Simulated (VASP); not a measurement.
# Settings for SiS₂: density of states

SiS₂, Ibam (no. 72), 6 atoms in the cell. PBE; PAW potentials S, Si (PBE set). VASP 6.6.1.

Wanted: density of states by 0.5 eV bins within 20 %; centre of the states within 12 eV below the valence top within 0.1 eV.

What the run is for: density of states; Accuracy asked: screening; k mesh of the density: 6 × 6 × 6.

POSCAR:
```
SiS2
1.0
   -2.7820000000      4.7725000000      2.7760000000
    2.7820000000     -4.7725000000      2.7760000000
    2.7820000000      4.7725000000     -2.7760000000
S Si
4 2
Direct
    0.3818000000      0.7088000000      0.0906000000
    0.6182000000      0.2912000000      0.9094000000
    0.8818000000      0.7912000000      0.6730000000
    0.1182000000      0.2088000000      0.3270000000
    0.2500000000      0.2500000000      0.0000000000
    0.7500000000      0.7500000000      0.0000000000
```

The series start from Plane-wave cutoff (eV): 300; k-point mesh: 9 × 9 × 9; Energy points (NEDOS): 2001; Occupations for the DOS: ISMEAR=-5; Electronic threshold (eV): 1e-6; Precision mode (PREC): Accurate. Each series keeps the choices made before it, and each single choice may use up half of a tolerance. Times cover all steps of a run.

## Plane-wave cutoff (eV)

| Plane-wave cutoff (eV) | Density of states by 0.5 eV bins, largest deviation against the largest value | Centre of the states within 12 eV below the valence top (eV) | Time (s) |
|---|---|---|---|
| 210 | 2.5 % | -3.39 | 56 |
| 260 | 0.89 % | -3.63 | 69 |
| 300 | 0.39 % | -3.70 | 81 |
| 340 | 0.65 % | -3.71 | 94 |
| 420 | 0.59 % | -3.72 | 122 |
| 520 (reference) | 0 % | -3.72 | 130 |

Chosen: 300, the loosest value from which every tighter one stays within half of the tolerance.

## k-point mesh

| k-point mesh | Density of states by 0.5 eV bins, largest deviation against the largest value | Centre of the states within 12 eV below the valence top (eV) | Time (s) |
|---|---|---|---|
| 4 × 4 × 4 | 7 % | -3.75 | 30 |
| 5 × 5 × 5 | 13 % | -3.84 | 31 |
| 6 × 6 × 6 | 4.8 % | -3.76 | 33 |
| 8 × 8 × 8 | 3.5 % | -3.69 | 42 |
| 9 × 9 × 9 | 2.3 % | -3.70 | 81 |
| 11 × 11 × 11 | 1.6 % | -3.70 | 69 |
| 14 × 14 × 14 | 0.92 % | -3.71 | 129 |
| 16 × 16 × 16 (reference) | 0 % | -3.71 | 233 |

Chosen: 6 × 6 × 6.

## Energy points (NEDOS)

| Energy points (NEDOS) | Density of states by 0.5 eV bins, largest deviation against the largest value | Centre of the states within 12 eV below the valence top (eV) | Time (s) |
|---|---|---|---|
| 301 | 3.3 % | -3.96 | 49 |
| 501 | 1.8 % | -3.76 | 44 |
| 1001 | 0.83 % | -3.68 | 40 |
| 2001 | 0.31 % | -3.76 | 33 |
| 4001 (reference) | 0 % | -3.80 | 37 |

Chosen: 2001.

## Occupations for the DOS

| Occupations for the DOS | Density of states by 0.5 eV bins, largest deviation against the largest value | Centre of the states within 12 eV below the valence top (eV) | Time (s) |
|---|---|---|---|
| ISMEAR=-5 | 0 % | -3.76 | 33 |
| ISMEAR=-4 | 0 % | -3.76 | 55 |
| ISMEAR=0 SIGMA=0.05 | 7.6 % | -3.78 | 54 |
| ISMEAR=0 SIGMA=0.1 | 5.6 % | -3.77 | 53 |
| ISMEAR=-15 SIGMA=0.025 | 0 % | -3.76 | 51 |

Chosen: ISMEAR=-5; no other choice that stays within half of the tolerance saves 30 % of the time.

## Electronic threshold (eV)

| Electronic threshold (eV) | Density of states by 0.5 eV bins, largest deviation against the largest value | Centre of the states within 12 eV below the valence top (eV) | Time (s) |
|---|---|---|---|
| 0.001 | 0.45 % | -3.79 | 37 |
| 0.0001 | 0.56 % | -3.74 | 41 |
| 1e-5 | 0.11 % | -3.77 | 42 |
| 1e-6 (reference) | 0 % | -3.76 | 33 |

Chosen: 0.001.

## Precision mode (PREC)

| Precision mode (PREC) | Density of states by 0.5 eV bins, largest deviation against the largest value | Centre of the states within 12 eV below the valence top (eV) | Time (s) |
|---|---|---|---|
| Normal | 0.0095 % | -3.79 | 26 |
| Accurate (reference) | 0 % | -3.79 | 37 |

Chosen: Normal.

## All choices together

| Input | Density of states by 0.5 eV bins, largest deviation against the largest value | Centre of the states within 12 eV below the valence top (eV) | Time (s) |
|---|---|---|---|
| defaults for smearing, thresholds and mesh (naive) | 8.7 % | -3.80 | 40 |
| chosen settings | 4.4 % | -3.79 | 26 |
| reference settings throughout | 0 % | -3.72 | 508 |

The tolerance is met.

## The input

INCAR.step1:
```
SYSTEM = SiS2
ALGO = Normal ; EDIFF = 0.001
EFERMI = MIDGAP ; ENCUT = 300
GGA = PE ; GGA_COMPAT = .FALSE.
ISMEAR = 0 ; KPAR = 8
LASPH = .TRUE. ; LCHARG = .TRUE.
LREAL = .FALSE. ; LWAVE = .FALSE.
NBANDS = 40 ; NELM = 120
PREC = Normal ; SIGMA = 0.03
```

INCAR.step2, as INCAR.step1 but for:
```
- ISMEAR = 0
- LCHARG = .TRUE.
- SIGMA = 0.03
+ EMAX = 11.5821
+ EMIN = -13.4179
+ ICHARG = 11
+ ISMEAR = -5
+ LCHARG = .FALSE.
+ LORBIT = 11
+ NEDOS = 2001
```

KPOINTS.step1:
```
k-points
0
Gamma
  6 6 6
```

KPOINTS.step2:
```
Automatic mesh
0
Gamma
  6 6 6
  0 0 0
```

Commands (each step's output is kept before the next begins):
```
cat potpaw_PBE.64/S/POTCAR potpaw_PBE.64/Si/POTCAR > POTCAR
cp INCAR.step1 INCAR
cp KPOINTS.step1 KPOINTS
mpirun -np 8 vasp_std > vasp.out
cp INCAR.step2 INCAR
cp KPOINTS.step2 KPOINTS
mpirun -np 8 vasp_std > vasp.out
```

The naive input happens to agree within the tolerance here, in 40 s.

Limits: The window of 12 eV cuts through a band, so the centre of the states depends on that edge.

The chosen input took VASP 6.6.1 26 s on 8 cores (Intel Xeon Platinum 8259CL @ 2.50GHz (Skylake/Cascade Lake)), a shared host.
